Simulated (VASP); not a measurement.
# BiBrO (P4/nmm) in VASP: single point with PBEsol

Aim: the single point of BiBrO with PBEsol.

All numbers are computed with VASP 6.6.1; they aren't measurements. Logs are shortened: lines on timing, memory, paths and dates and some standing lists are left out, and cuts for length are marked.

## Step 1: The cell of the first run

The structure is tetragonal, space group P4/nmm (No. 129). Conventional cell: a = 3.916 Å, b = 3.916 Å, c = 8.077 Å, α = 90.00°, β = 90.00°, γ = 90.00°. Bi (site symmetry 4mm) has 4 O at 2.32 Å and 4 Br at 3.18 Å within 3.2 Å. Within 4.2 Å of Br (site symmetry 4mm) lie 6 Bi at 3.18 to 4.05 Å and 4 O at 3.42 Å and 8 Br at 3.71 to 3.92 Å. Within 3.1 Å of O (site symmetry -4m2) lie 4 Bi at 2.32 Å and 4 O at 2.77 Å.

## Step 2: Single point, PBEsol

The input, INCAR:

```
SYSTEM = BiBrO
PREC = Accurate
ENCUT = 600
EDIFF = 1E-6
ISMEAR = 0
SIGMA = 0.01
LREAL = .FALSE.
LASPH = .TRUE.
NELM = 120
ALGO = Normal
ISIF = 2
LWAVE = .FALSE.
LCHARG = .FALSE.
GGA = PS
NBANDS = 37
GGA_COMPAT = .FALSE.
```

The input, KPOINTS:

```
Automatic mesh
0
G
  4 4 2
  0 0 0
```

The input, POSCAR:

```
BiBrO
1.0
    3.9160000000      0.0000000000      0.0000000000
    0.0000000000      3.9160000000      0.0000000000
    0.0000000000      0.0000000000      8.0770000000
Bi Br O
2 2 2
Direct
    0.0000000000      0.5000000000      0.1540000000
    0.5000000000      0.0000000000      0.8460000000
    0.0000000000      0.5000000000      0.6530000000
    0.5000000000      0.0000000000      0.3470000000
    0.0000000000      0.0000000000      0.0000000000
    0.5000000000      0.5000000000      0.0000000000
```

Potentials or basis: VASP PAW PBE potentials, release 64 (Bi_d, Br, O).

On the command line:

```console
> cat potpaw_PBE.64/Bi_d/POTCAR potpaw_PBE.64/Br/POTCAR potpaw_PBE.64/O/POTCAR > POTCAR
> mpirun -np 1 vasp_std > vasp.out
```

OUTCAR:

```text
SYSTEM = BiBrO
   PREC = Accurate
   ENCUT = 600
   EDIFF = 1E-6
   ISMEAR = 0
   LREAL = .FALSE.
   LASPH = .TRUE.
   NELM = 120
   ISIF = 2
   GGA = PS

 ion  position               nearest neighbor table
   1  0.000  0.500  0.154-   5 2.32   6 2.32   5 2.32   6 2.32   4 3.18   4 3.18   4 3.18   4 3.18
                             2 3.72   2 3.72   2 3.72   2 3.72
   2  0.500  0.000  0.846-   5 2.32   6 2.32   6 2.32   5 2.32   3 3.18   3 3.18   3 3.18   3 3.18
                             1 3.72   1 3.72   1 3.72   1 3.72
   3  0.000  0.500  0.653-   2 3.18   2 3.18   2 3.18   2 3.18
   4  0.500  0.000  0.347-   1 3.18   1 3.18   1 3.18   1 3.18
   5  0.000  0.000  0.000-   1 2.32   2 2.32   1 2.32   2 2.32
   6  0.500  0.500  0.000-   1 2.32   2 2.32   2 2.32   1 2.32

  LATTYP: Found a simple tetragonal cell.
 ALAT       =     3.9160000000
 C/A-ratio  =     2.0625638407

  Lattice vectors:

 A1 = (   3.9160000000,   0.0000000000,   0.0000000000)
 A2 = (   0.0000000000,   3.9160000000,   0.0000000000)
 A3 = (   0.0000000000,   0.0000000000,   8.0770000000)

Analysis of symmetry for initial positions (statically):
=====================================================================
 Subroutine PRICEL returns:
 Original cell was already a primitive cell.

 Routine SETGRP: Setting up the symmetry group for a
 simple tetragonal supercell.

 Subroutine GETGRP returns: Found 16 space group operations
 (whereof  8 operations were pure point group operations)
 out of a pool of 16 trial point group operations.

The static configuration has the point symmetry D_2d.
 The point group associated with its full space group is D_4h.

Analysis of symmetry for dynamics (positions and initial velocities):
=====================================================================
 Subroutine PRICEL returns:
 Original cell was already a primitive cell.

 Routine SETGRP: Setting up the symmetry group for a
 simple tetragonal supercell.

 Subroutine GETGRP returns: Found 16 space group operations
 (whereof  8 operations were pure point group operations)
 out of a pool of 16 trial point group operations.

The dynamic configuration has the point symmetry D_2d.
 The point group associated with its full space group is D_4h.

 Subroutine INISYM returns: Found 16 space group operations
 (whereof  8 operations are pure point group operations),
 and found     1 'primitive' translations

----------------------------------------------------------------------------------------

                                     Primitive cell

  volume of cell :     123.8612

  direct lattice vectors                    reciprocal lattice vectors
     3.916000000  0.000000000  0.000000000     0.255362615  0.000000000  0.000000000
     0.000000000  3.916000000  0.000000000     0.000000000  0.255362615  0.000000000
     0.000000000  0.000000000  8.077000000     0.000000000  0.000000000  0.123808345

  length of vectors
     3.916000000  3.916000000  8.077000000     0.255362615  0.255362615  0.123808345

  position of ions in fractional coordinates (direct lattice)
     0.000000000  0.500000000  0.154000000
     0.500000000  0.000000000  0.846000000
     0.000000000  0.500000000  0.653000000
     0.500000000  0.000000000  0.347000000
     0.000000000  0.000000000  0.000000000
     0.500000000  0.500000000  0.000000000

  ion indices of the primitive-cell ions
   primitive index   ion index
                 1           1
                 2           2
                 3           3
                 4           4
                 5           5
                 6           6

----------------------------------------------------------------------------------------

 KPOINTS: Automatic mesh

Automatic generation of k-mesh.
 Grid dimensions read from file:
 generate k-points for:    4    4    2

 Generating k-lattice:

  Cartesian coordinates                     Fractional coordinates (reciprocal lattice)
     0.063840654  0.000000000  0.000000000     0.250000000  0.000000000  0.000000000
     0.000000000  0.063840654  0.000000000     0.000000000  0.250000000  0.000000000
     0.000000000  0.000000000  0.061904172     0.000000000  0.000000000  0.500000000

  Length of vectors
     0.063840654  0.063840654  0.061904172

  Shift w.r.t. Gamma in fractional coordinates (k-lattice)
     0.000000000  0.000000000  0.000000000

 Subroutine IBZKPT returns following result:
 ===========================================

 Found     12 irreducible k-points:

 Following reciprocal coordinates:
            Coordinates               Weight
  0.000000  0.000000  0.000000      1.000000
  0.250000  0.000000  0.000000      4.000000
  0.500000  0.000000  0.000000      2.000000
  0.250000  0.250000  0.000000      4.000000
  0.500000  0.250000  0.000000      4.000000
  0.500000  0.500000  0.000000      1.000000
  0.000000  0.000000  0.500000      1.000000
  0.250000  0.000000  0.500000      4.000000
  0.500000  0.000000  0.500000      2.000000
  0.250000  0.250000  0.500000      4.000000
  0.500000  0.250000  0.500000      4.000000
  0.500000  0.500000  0.500000      1.000000
   k-points           NKPTS =     12   k-points in BZ     NKDIM =     12   number of bands    NBANDS=     37
   number of dos      NEDOS =    301   number of ions     NIONS =      6
   total plane-waves  NPLWV =  71680
   dimension x,y,z NGX =    32 NGY =   32 NGZ =   70
   dimension x,y,z NGXF=    64 NGYF=   64 NGZF=  140
   ions per type =               2   2   2
   NGX,Y,Z   is equivalent  to a cutoff of  13.58, 13.58, 14.41 a.u.
   NGXF,Y,Z  is equivalent  to a cutoff of  27.17, 27.17, 28.82 a.u.
 SYSTEM =  BiBrO
   PREC   = accura    normal or accurate (medium, high low for compatibility)
   ISTART =      0    job   : 0-new  1-cont  2-samecut
   ICHARG =      2    charge: 1-file 2-atom 10-const
   ISPIN  =      1    spin polarized calculation?
   LNONCOLLINEAR =      F non collinear calculations
   LSORBIT =      F    spin-orbit coupling
   LASPH  =      T    aspherical Exc in radial PAW
   ENCUT  =  600.0 eV  44.10 Ry    6.64 a.u.   7.82  7.82 16.13*2*pi/ulx,y,z
   NELM   =    120;   NELMIN=  2; NELMDL= -5     # of ELM steps
   EDIFF  = 0.1E-05   stopping-criterion for ELM
   LREAL  =      F    real-space projection
   EDIFFG = 0.1E-04   stopping-criterion for IOM
   NSW    =      0    number of steps for IOM
   IBRION =     -1    ionic relax: 0-MD 1-quasi-New 2-CG
   NFREE  =      0    steps in history (QN), initial steepest desc. (CG)
   ISIF   =      2    stress and relaxation
   ISYM   =      2    0-nonsym 1-usesym 2-fastsym
   POTIM  = 0.5000    time-step for ionic-motion
   TEBEG  =    0.0;   TEEND  =   0.0 temperature during run
   PSTRESS=    0.0 pullay stress
   NELECT =      56.0000    total number of electrons
   NUPDOWN=      -1.0000    fix difference up-down
   EMIN   =  10.00;   EMAX   =-10.00  energy-range for DOS
   EFERMI =   0.00;   METHOD = LEGACY
   ISMEAR =     0;   SIGMA  =   0.01  broadening in eV -4-tet -1-fermi 0-gaus
   EFERMI_NEDOS =   21; number of points for ismear=-14 and -15
   IALGO  =     38    algorithm
   IMIX   =      4    mixing-type and parameters
     AMIX     =   0.40;   BMIX     =  1.00
     AMIX_MAG =   1.60;   BMIX_MAG =  1.00
  volume/ion in A,a.u.               =      20.64       139.31
  Fermi-wavevector in a.u.,A,eV,Ry     =   1.256490  2.374422 21.480429  1.578767
  Thomas-Fermi vector in A             =   2.390195
   LORBIT       =      0    0 simple, 1 ext, 2 COOP (PROOUT), +10 PAW based schemes
   GGA     = PS    functional components
   LHFCALC =     F    Hartree Fock is set to
   AEXX    =    0.0000 exact exchange contribution
   IVDW    =     0    specifies the selected vdW correction
   LEPSILON=     F    determine dielectric tensor
   LRPA    =     F    only Hartree local field effects (RPA)
 non-spin polarized calculation
 Gauss-broadening in eV      SIGMA  =   0.01
  energy-cutoff  :      600.00
  volume of cell :      123.86
 maximum number of plane-waves:      4152
 NGX is ok and might be reduce to    32
   NGX = 15   NGY = 15   NGZ = 33

 number of electron      55.9999990 magnetization

 Free energy of the ion-electron system (eV)
  ---------------------------------------------------
  ext. energy  EPLUGINS =         0.00000000
  ---------------------------------------------------
  free energy    TOTEN  =       -29.78173058 eV

  energy without entropy =      -29.78173058  energy(sigma->0) =      -29.78173058

 E-fermi :   4.0836     XC(G=0): -10.2537

 val. band max:        4.0358027058   @ k =   0.5000   0.0000   0.5000
 cond. band min:       6.2251862985   @ k =   0.0000   0.0000   0.5000
 fundamental gap:      2.1893835927
 Fermi energy:         4.0836487514

 k-point     1 :       0.0000    0.0000    0.0000
  band No.  band energies     occupation
      1     -18.0185      2.00000
      2     -17.8241      2.00000
      3     -17.8241      2.00000
      4     -17.8161      2.00000
      5     -17.8048      2.00000
      6     -17.7820      2.00000
[... 29 lines left out ...]
     36      12.1235      0.00000
     37      12.3270      0.00000

 k-point     2 :       0.2500    0.0000    0.0000
  band No.  band energies     occupation
      1     -18.0019      2.00000
      2     -17.8385      2.00000
      3     -17.8195      2.00000
      4     -17.8187      2.00000
      5     -17.7903      2.00000
      6     -17.7881      2.00000
[... 29 lines left out ...]
     36      12.7545      0.00000
     37      13.3387      0.00000

 k-point     3 :       0.5000    0.0000    0.0000
  band No.  band energies     occupation
      1     -17.9509      2.00000
      2     -17.9509      2.00000
      3     -17.8054      2.00000
      4     -17.8054      2.00000
      5     -17.8035      2.00000
      6     -17.8035      2.00000
[... 29 lines left out ...]
     36      12.6774      0.00000
     37      13.1042      0.00000
[... 281 lines left out ...]
 k-point    11 :       0.5000    0.2500    0.5000
  band No.  band energies     occupation
      1     -17.9819      2.00000
      2     -17.9819      2.00000
      3     -17.7929      2.00000
      4     -17.7929      2.00000
      5     -17.7766      2.00000
      6     -17.7766      2.00000
[... 29 lines left out ...]
     36      13.5583      0.00000
     37      14.2144      0.00000

 k-point    12 :       0.5000    0.5000    0.5000
  band No.  band energies     occupation
      1     -18.0128      2.00000
      2     -18.0128      2.00000
      3     -17.7924      2.00000
      4     -17.7924      2.00000
      5     -17.7518      2.00000
      6     -17.7518      2.00000
[... 29 lines left out ...]
     36      13.9613      0.00000
     37      14.9903      0.00000

------------------------ aborting loop because EDIFF is reached ----------------------------------------

  FORCE on cell =-STRESS in cart. coord.  units (eV):
  Direction    XX          YY          ZZ          XY          YZ          ZX
  --------------------------------------------------------------------------------------
  -------------------------------------------------------------------------------------
  Total       -0.0187326     -0.0187326      0.2049003      0.0000000      0.0000000      0.0000000
  in kB       -0.2423108     -0.2423108      2.6504385      0.0000000      0.0000000      0.0000000
  external PRESSURE =       0.7219390 kB  Pullay stress =       0.0000000 kB

 VOLUME and BASIS-vectors are now :
 -----------------------------------------------------------------------------
  energy-cutoff  :      600.00
  volume of cell :      123.86
      direct lattice vectors                 reciprocal lattice vectors
     3.916000000  0.000000000  0.000000000     0.255362615  0.000000000  0.000000000
     0.000000000  3.916000000  0.000000000     0.000000000  0.255362615  0.000000000
     0.000000000  0.000000000  8.077000000     0.000000000  0.000000000  0.123808345

 POSITION                                       TOTAL-FORCE (eV/Angst)
 -----------------------------------------------------------------------------------
      0.00000      1.95800      1.24386        -0.000000      0.000000      0.221662
      1.95800      0.00000      6.83314         0.000000     -0.000000     -0.221662
      0.00000      1.95800      5.27428         0.000000     -0.000000      0.132043
      1.95800      0.00000      2.80272         0.000000     -0.000000     -0.132043
      0.00000      0.00000      0.00000         0.000000     -0.000000      0.000000
      1.95800      1.95800      0.00000         0.000000      0.000000      0.000000
 -----------------------------------------------------------------------------------
    total drift:                                0.000000     -0.000000      0.000000

  FREE ENERGIE OF THE ION-ELECTRON SYSTEM (eV)
  ---------------------------------------------------
  free  energy   TOTEN  =       -29.7817305772 eV

  energy  without entropy=      -29.7817305772  energy(sigma->0) =      -29.78173058
```

It took 58 s on 1 thread of Intel Xeon 8481C, shared host; peak memory 0.28 GiB.

What came out:

```yaml
Free_energy: -29.7817 eV
Pressure: 0.1 GPa
Largest_force: 0.222 eV/Å
Band_gap_on_the_k_mesh: 2.19 eV (least direct gap 2.26 eV)
```

Forces on the atoms (eV/Å):
```
Bi   0.000  0.000  0.222
Bi   0.000  0.000 -0.222
Br   0.000  0.000  0.132
Br   0.000  0.000 -0.132
O    0.000  0.000  0.000
O    0.000  0.000  0.000
```

Caveat: the PAW data sets were made with another functional, which shifts forces and pressure a little; spin-orbit coupling is left out, which moves the levels of the heavy elements.
